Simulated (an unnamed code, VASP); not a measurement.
# Cross-check of Sr2NiWO6 between VASP and the unnamed code

Aim: how closely do two programs agree when they are given the same cell, functional and k mesh?

Main program and level: unnamed code; plane waves, with VASP 6.6.1 beside it; single point at PBE, DFT+U.

### 1. The structure

It takes space group I4/m (No. 87, tetragonal). Conventional cell: a = 5.557 Å, b = 5.557 Å, c = 7.913 Å, α = 90.00°, β = 90.00°, γ = 90.00°. Nearest to Sr lie 12 O at 2.62 to 2.97 Å. Ni has 6 O at 2.02 to 2.04 Å nearest. Nearest to W lie 6 O at 1.92 to 1.94 Å. O has 1 W at 1.92 Å and 1 Ni at 2.04 Å and 4 Sr at 2.62 to 2.97 Å nearest. Nearest to O lie 1 W at 1.94 Å and 1 Ni at 2.02 Å and 4 Sr at 2.78 Å. Farther neighbours and most contacts between anions are not listed.

### 2. The unnamed code: single point, PBE, DFT+U

The unnamed code runs on its default PAW (the set named soft_2) files.

A single point gives forces, pressure and levels at one fixed geometry, so differences don't come from the geometry; what else differs is listed under the comparison.

Contents of input.yaml:

```yaml
crystal:
  lattice:
    - [-2.77855, 2.77855, 3.95655]
    - [5.5571, -5.5571, 7.9131]
    - [2.77855, 2.77855, -3.95655]
  atoms:
    - { symbol: Sr, position: [0.75, 0.125, 0.5] }
    - { symbol: Sr, position: [0.75, 0.625, 0.5] }
    - { symbol: Sr, position: [0.25, 0.375, 0.5] }
    - { symbol: Sr, position: [0.25, 0.875, 0.5] }
    - { symbol: Ni, position: [0.0, 0.0, 0.0], spin: 2.0 }
    - { symbol: Ni, position: [0.0, 0.5, 0.0], spin: -2.0 }
    - { symbol: W, position: [0.5, 0.25, 0.0] }
    - { symbol: W, position: [0.5, 0.75, 0.0] }
    - { symbol: O, position: [0.227, 0.1445, 0.516] }
    - { symbol: O, position: [0.227, 0.6445, 0.516] }
    - { symbol: O, position: [0.289, 0.3865, 0.062] }
    - { symbol: O, position: [0.289, 0.8865, 0.062] }
    - { symbol: O, position: [0.773, 0.3555, 0.484] }
    - { symbol: O, position: [0.773, 0.8555, 0.484] }
    - { symbol: O, position: [0.711, 0.1135, 0.938] }
    - { symbol: O, position: [0.711, 0.6135, 0.938] }
    - { symbol: O, position: [0.255, 0.1275, 0.0] }
    - { symbol: O, position: [0.255, 0.6275, 0.0] }
    - { symbol: O, position: [0.745, 0.3725, 0.0] }
    - { symbol: O, position: [0.745, 0.8725, 0.0] }
hamiltonian:
  xc: pbe
  pseudopotentials: { kind: paw }
  hubbard: { sites: [{ species: Ni, l: d, u_eff: 6.0 }] }
magnetization:
  spin_polarized: true
kpoints:
  mp_grid: { grid: [6, 3, 6] }
scf:
  occupations: { method: fermi_dirac, width: 0.1 }
  n_extra_bands: 13
output:
  forces: true
  stress: true
  eigenvalues: true
  write_density: true
  write_potential: true
  elf: true
  volumetric_format: npy
```

Command:

```sh
dft run input.yaml --threads 8 --pin off --max-ram 18432MiB --backend cpu --events-out ev --progress --plain --runs-dir out
```

Numbers of over 12 decimals in the logs are rounded to 6 here.

Output:

```text
Sr: projections on atomic orbitals take those of the free atom [Ar 3d10] 4s2 4p6 5s2, of charge +0.00 (hamiltonian.pseudopotentials.projection_atoms); the dataset's partial waves leave at most 2.8e-6 of an orbital's norm unspanned inside its sphere
Ni: projections on atomic orbitals take those of the free atom [Ne] 3s2 3p6 3d8 4s2, of charge +0.00 (hamiltonian.pseudopotentials.projection_atoms); the dataset's partial waves leave at most 1.6e-6 of an orbital's norm unspanned inside its sphere
W: projections on atomic orbitals take those of the free atom [Kr 4d10 4f14] 5s2 5p6 5d4 6s2, of charge +0.00 (hamiltonian.pseudopotentials.projection_atoms); the dataset's partial waves leave at most 6.5e-5 of an orbital's norm unspanned inside its sphere
O: projections on atomic orbitals take those of the free atom [He] 2s2 2p4, of charge +0.00 (hamiltonian.pseudopotentials.projection_atoms); the dataset's partial waves leave at most 1.9e-8 of an orbital's norm unspanned inside its sphere
scf.n_extra_bands = 13 over 88 filled bands (N_el = 176.0): the run solves 101 bands
Engine: dft, aarch64-unknown-linux-gnu
Pseudopotentials: kind: paw
Pseudopotential: Sr, paw, valence charge 10, recommended cutoff 420 eV (normal), Sr.paw
Pseudopotential: Ni, paw, valence charge 18, recommended cutoff 420 eV (normal), Ni.paw
Pseudopotential: W, paw, valence charge 14, recommended cutoff 420 eV (normal), W.paw
Pseudopotential: O, paw, valence charge 6, recommended cutoff 420 eV (normal), O.paw
Functional definition: PBE
  parameter kappa = 0.804
  parameter beta = 0.066725
  exchange = pbe_x(kappa = kappa, mu = beta*pi^2/3)
  correlation = pbe_c(beta = beta)
Crystal: 20 atoms, lattice volume = 244.367 Å³
Basis set: ecut = 420 eV, 4801 PW (Γ), exchange–correlation on 80×150×80 points (8 copies of the dense FFT grid, shifted against one another)
Bands: 101, of which v1, the nominal top of the filled ones, is band 88 counted from 1 (87 counted from 0)
Symmetry: 2 space group operations
Space group: P-1 (ITA 2), of the structure as read, at distance tolerance 6.3e-5 Å
Magnetic group: BNS 2.7 (UNI 7), of the structure as read, at distance tolerance 6.3e-5 Å
k-points: 56 of 108
Non-local potential: Sr, projectors of the file, l = 0: 3, l = 1: 2, l = 2: 2
Non-local potential: Ni, projectors of the file, l = 0: 3, l = 1: 2, l = 2: 3, l = 3: 1
Non-local potential: W, projectors of the file, l = 0: 3, l = 1: 2, l = 2: 2, l = 3: 1
Non-local potential: O, projectors of the file, l = 0: 2, l = 1: 2, l = 2: 1
PAW form: soft (Blöchl's): semilocal exchange-correlation on the pseudo side does not see the compensation charge
PAW one-centre angular grid: Sr, 110 points (default); XC on 64 Gauss nodes
PAW one-centre angular grid: Ni, 590 points (default); XC on 64 Gauss nodes
PAW one-centre angular grid: W, 590 points (default); XC on 64 Gauss nodes
PAW one-centre angular grid: O, 110 points (default); XC on 64 Gauss nodes
Initial density: superposition of atomic densities (chi_scale 0.1, normalization cell, long waves kept (reshape's long-wave potential 0.01 eV rms))
Starting moments: Σ|m| = 4 μB on 2 of 20 sites
Starting magnetic order: antiferromagnet; a translation exchanges its spin sublattices: spin-degenerate at every k-point
Initial wavefunctions: pseudopotential atomic-orbital guess
Functional: x = pbe(κ = 0.804, μ = 0.219515), c = pbe(β = 0.066725)
the translation (0, 0.5, 0) carries every atom to within crystal.symmetry.tolerance of an atom of its element with the starting moment reversed, but both spin channels are solved: the dense FFT box has an odd point count along it
SCF iter   1: F=—  HF=-53473.587256 eV  |F-HF|=—  |Δ(HF+E_count)|=         —  Δρ=1.43e-1 (↑1.43e-1 ↓1.43e-1)  dr2=1.67e2  dr2_m=1.27e1  M=-0.000 μB ∫|m|=0.941 μB  β_m=0.30  ethr=3.10e-3  ⟨swp⟩=8.6  Hψ=51901  notcnv=0  defer=342
preconditioner: auto → Kerker (q_TF=auto, 2.583 Å⁻¹)  [metal: Δε(μ)=0.023 eV  Ē_g=13.352 eV  σ=0.100 eV  W_gap=0.06  n_scr=60 (ndim 8)  ℏωp=27.7 eV  f_vac=0.000  D(μ)=13.82/eV (n_scr^D=134)]
spin=Collinear: Kerker preconditioning applied to the charge; magnetization (m = ρ↑ − ρ↓) channel mixes plain (no charge-response kernel on spin).
SCF iter   2: F=—  HF=-53453.234048 eV  |F-HF|=—  |Δ(HF+E_count)|=    2.04e1  Δρ=4.22e-2 (↑4.22e-2 ↓4.22e-2)  dr2=3.15e1  dr2_m=5.42e-1  M=0.000 μB ∫|m|=3.576 μB  β_m=1.00  ethr=3.10e-3  ⟨swp⟩=4.8  Hψ=30604  notcnv=0  defer=492
preconditioner: auto → Resta (q_TF=auto, 2.583 Å⁻¹)  ε∞=5.8  [insulator: Δε(μ)=1.241 eV  Ē_g=12.668 eV  σ=0.100 eV  W_gap=1.00  n_scr=60 (ndim 8)  ℏωp=27.7 eV  f_vac=0.000  D(μ)=0.05/eV (n_scr^D=0)  ε∞_Penn≈5.8]
spin=Collinear: Resta preconditioning applied to the charge; magnetization (m = ρ↑ − ρ↓) channel mixes plain (no charge-response kernel on spin).
SCF iter   3: F=—  HF=-53448.075432 eV  |F-HF|=—  |Δ(HF+E_count)|=    5.16e0  Δρ=2.44e-2 (↑2.44e-2 ↓2.44e-2)  dr2=9.93e0  dr2_m=1.01e-1  M=0.000 μB ∫|m|=3.821 μB  β_m=1.00  ethr=3.10e-3  ⟨swp⟩=4.2  Hψ=24696  notcnv=0  defer=534
[...]
SCF iter  10: F=—  HF=-53449.497864 eV  |F-HF|=—  |Δ(HF+E_count)|=   5.58e-3  Δρ=1.06e-3 (↑1.06e-3 ↓1.06e-3)  dr2=7.74e-3  dr2_m=1.03e-3  M=0.000 μB ∫|m|=4.013 μB  β_m=0.61  ethr=1.61e-5  ⟨swp⟩=3.1  Hψ=24441  notcnv=0  defer=116
SCF iter  11: F=—  HF=-53449.496140 eV  |F-HF|=—  |Δ(HF+E_count)|=   1.72e-3  Δρ=3.31e-4 (↑3.31e-4 ↓3.31e-4)  dr2=1.17e-3  dr2_m=6.32e-5  M=0.000 μB ∫|m|=4.006 μB  β_m=0.63  ethr=4.40e-6  ⟨swp⟩=2.0  Hψ=17003  notcnv=0  defer=116
SCF iter  12: F=—  HF=-53449.495948 eV  |F-HF|=—  |Δ(HF+E_count)|=   1.92e-4  Δρ=1.10e-4 (↑1.10e-4 ↓1.10e-4)  dr2=1.48e-4  dr2_m=4.93e-6  M=0.000 μB ∫|m|=4.004 μB  β_m=0.75  ethr=6.63e-7  ⟨swp⟩=2.0  Hψ=15922  notcnv=0  defer=116
SCF iter  13: F=—  HF=-53449.495927 eV  |F-HF|=—  |Δ(HF+E_count)|=   2.12e-5  Δρ=6.10e-5 (↑6.10e-5 ↓6.09e-5)  dr2=1.72e-5  dr2_m=2.69e-6  M=-0.000 μB ∫|m|=4.003 μB  β_m=0.87  ethr=8.43e-8  ⟨swp⟩=2.0  Hψ=18461  notcnv=0  defer=116
SCF iter  14: F=—  HF=-53449.495930 eV  |F-HF|=—  |Δ(HF+E_count)|=   2.43e-6  Δρ=1.31e-5 (↑1.31e-5 ↓1.31e-5)  dr2=4.35e-7  dr2_m=1.47e-7  M=0.000 μB ∫|m|=4.003 μB  β_m=0.94  ethr=9.79e-9  ⟨swp⟩=2.0  Hψ=20646  notcnv=0  defer=116
SCF iter  15: F=—  HF=-53449.495933 eV  |F-HF|=—  |Δ(HF+E_count)|=   2.94e-6  Δρ=1.17e-5 (↑1.17e-5 ↓1.17e-5)  dr2=4.19e-7  dr2_m=9.96e-8  M=-0.000 μB ∫|m|=4.003 μB  β_m=0.97  ethr=5.68e-11  ⟨swp⟩=24.2  Hψ=109880  notcnv=0
SCF iter  16: F=—  HF=-53449.495935 eV  |F-HF|=—  |Δ(HF+E_count)|=   2.43e-6  Δρ=1.30e-5 (↑1.30e-5 ↓1.30e-5)  dr2=1.02e-6  dr2_m=5.12e-8  M=0.000 μB ∫|m|=4.002 μB  β_m=0.98  ethr=2.38e-10  ⟨swp⟩=3.0  Hψ=22634  notcnv=0
SCF iter  17: F=—  HF=-53449.495937 eV  |F-HF|=—  |Δ(HF+E_count)|=   2.07e-6  Δρ=7.58e-6 (↑7.58e-6 ↓7.54e-6)  dr2=3.75e-7  dr2_m=9.34e-9  M=-0.000 μB ∫|m|=4.002 μB  β_m=0.99  ethr=2.38e-10  ⟨swp⟩=3.0  Hψ=23457  notcnv=0
SCF iter  18: F=-53449.495937 eV  HF=-53449.495937 eV  |F-HF|=3.07e-9  |Δ(HF+E_count)|=   3.65e-7  Δρ=1.83e-6 (↑1.83e-6 ↓1.71e-6)  dr2=1.73e-8  dr2_m=8.61e-10  M=0.000 μB ∫|m|=4.003 μB  ethr=5.68e-11  ⟨swp⟩=7.6  Hψ=86860  notcnv=0
SCF 1 converged in 18 iterations: F = -53449.495937 eV  dr2 = 1.73e-8
  greatest PAW one-centre occupation: 1.002 electrons in one spin orbital (limit 2), on the Ni atom at site 5 (counted from 0), in its partial waves of l = 1
SCF converged after 18 iterations
Magnetization: 0.0000 μB (88.0000 up, 88.0000 down)
Absolute magnetization: 4.0043 μB (∫|ρ↑−ρ↓|, with the PAW one-centre terms)
Spin contamination: 1.9959 ħ² per cell (⟨S²⟩ above its minimum at these occupations)
Per-site moments (μB) at R_I (Å): [(-0.000264672, 1.081956), (0.000264676, 1.081956), (0.000264676, 1.081956), (-0.000264672, 1.081956), (1.699322, 0.832359), (-1.699323, 0.832359), (2.1980669777174114e-8, 0.790928), (2.1980669802515497e-8, 0.790928), (0.027370, 0.790928), (-0.027370, 0.790928), (-0.025498, 0.790928), (0.025498, 0.790928), (-0.027370, 0.790928), (0.027370, 0.790928), (0.025498, 0.790928), (-0.025498, 0.790928), (0.026142, 0.79971766875), (-0.026142, 0.799718), (-0.026142, 0.79971766875), (0.026142, 0.799718)]
Free energy (F): -53449.495937 eV
Harris-Foulkes:  -53449.495937 eV  (|F-HF|=3.07e-9)
Internal energy: -53449.495937 eV  (E = F + TS)
E sigma→0 (E₀):  -53449.495937 eV
Entropy (-TS):   -0.000000 eV (-0.000 meV/atom)
Fermi energy:    11.819427 eV
--- Per-component energies (eV) ---
  E_band       = -1372.173027
  E_kinetic    = 4541.666623
  E_local      = -17499.312203  (includes V_loc(G=0)·N_el)
  E_nonlocal   = 2659.299194
  E_hartree    = 6667.759466
  E_xc         = -2285.495874
  E_vxc        = -2478.475394  (∫ρ·V_xc dr)
  E_hubbard    = 1.714499  (on-site DFT+U / exact-exchange correction)
  E_vhub       = -45.960311  (the Hubbard potential's part of the band-sum identity)
  E_paw        = -33057.881644  (= ΣΔE_a)
  E_vpaw       = -1884.952844  (= ΣTr[D̂ρ^β])
  E_aug_tail   = 0.030785  (compensation charges beyond the density's cutoff)
  E_ewald      = -14477.276782
  E_smearing   = -0.000000  (= −TS)
  E_closure    = -0.000000  (closes the sum)
  Σ components = -53449.495937   (vs F -53449.495937, Δ=0.00e0)
--- Forces (eV/Å), atoms counted from 1 ---
  atom   1  Sr    -0.00014075     0.00005670    -0.00012905
  atom   2  Sr    -0.00013934     0.00005603    -0.00013058
  atom   3  Sr     0.00013934    -0.00005603     0.00013058
  atom   4  Sr     0.00014075    -0.00005670     0.00012905
  atom   5  Ni     0.00000000     0.00000000     0.00000000
  atom   6  Ni     0.00000000     0.00000000     0.00000000
  atom   7  W      0.00000123     0.00000403     0.00000418
  atom   8  W     -0.00000123    -0.00000403    -0.00000418
  atom   9  O      0.21203900     0.06392202    -0.00052479
  atom  10  O      0.21204116     0.06392596    -0.00052461
  atom  11  O     -0.06306055     0.21331516     0.00057835
  atom  12  O     -0.06305995     0.21331465     0.00057868
  atom  13  O     -0.21204116    -0.06392596     0.00052461
  atom  14  O     -0.21203900    -0.06392202     0.00052479
  atom  15  O      0.06305995    -0.21331465    -0.00057868
  atom  16  O      0.06306055    -0.21331516    -0.00057835
  atom  17  O     -0.00074526    -0.00027740     0.69629666
  atom  18  O     -0.00074606    -0.00027646     0.69630146
  atom  19  O      0.00074606     0.00027646    -0.69630146
  atom  20  O      0.00074526     0.00027740    -0.69629666
  max |Σ_I F_I| component: 1.11e-16 eV/Å
--- Stress (GPa, compression-positive) ---
        5.242645       0.001391       0.000917
        0.001475       5.240967       0.000097
        0.000918       0.000097       4.521594
  P = ⅓ Tr σ = 5.0017 GPa (50.017 kbar)
--- Band table (eV; the first three rows and the last of 112) ---
  k-point 0 ↑: bands = [... 84 lower, 9.8642, 10.0699, 10.1648, 10.1650, 13.5684, 13.5684, 13.5903, 13.6408, ... 9 higher]
  k-point 1 ↑: bands = [... 84 lower, 9.9558, 9.9957, 10.0050, 10.1575, 13.5223, 13.6418, 13.7153, 13.7713, ... 9 higher]
  k-point 2 ↑: bands = [... 84 lower, 9.8238, 9.8687, 9.9848, 10.1355, 13.4439, 13.6800, 13.7197, 13.9040, ... 9 higher]
  k-point 55 ↓: bands = [... 84 lower, 9.7962, 9.9571, 10.0322, 10.0653, 13.4852, 13.6464, 13.8237, 13.9079, ... 9 higher]
Occupation matrices written to <dir>
```

Elapsed: 2.5 min, on 8 threads of Arm Neoverse N1, shared host; peak memory 3.1 GiB; 18 min of CPU time.

Reading the cycles: dr2 is the Hartree energy of the density residual (eV), the measure of convergence; HF is the Harris–Foulkes estimate of the energy, which meets the free energy F at convergence.

The run ends at a pressure of 5.00 GPa, with forces up to 0.70 eV/Å.

(Part 1 of 2 ends here.)

[Lines on the potential files, build, host, timing and source positions are cut from VASP's logs without a mark.]

[Logs are printed without paths, hosts, clocks, repeated set-up lines and the standing remarks that a program may print on its own settings, such as how far it seeks lower states.]

[Hosts, paths, dates, database ids (printed as entryN), source tags and the programs' standing remarks are cut or masked in the printed files.]
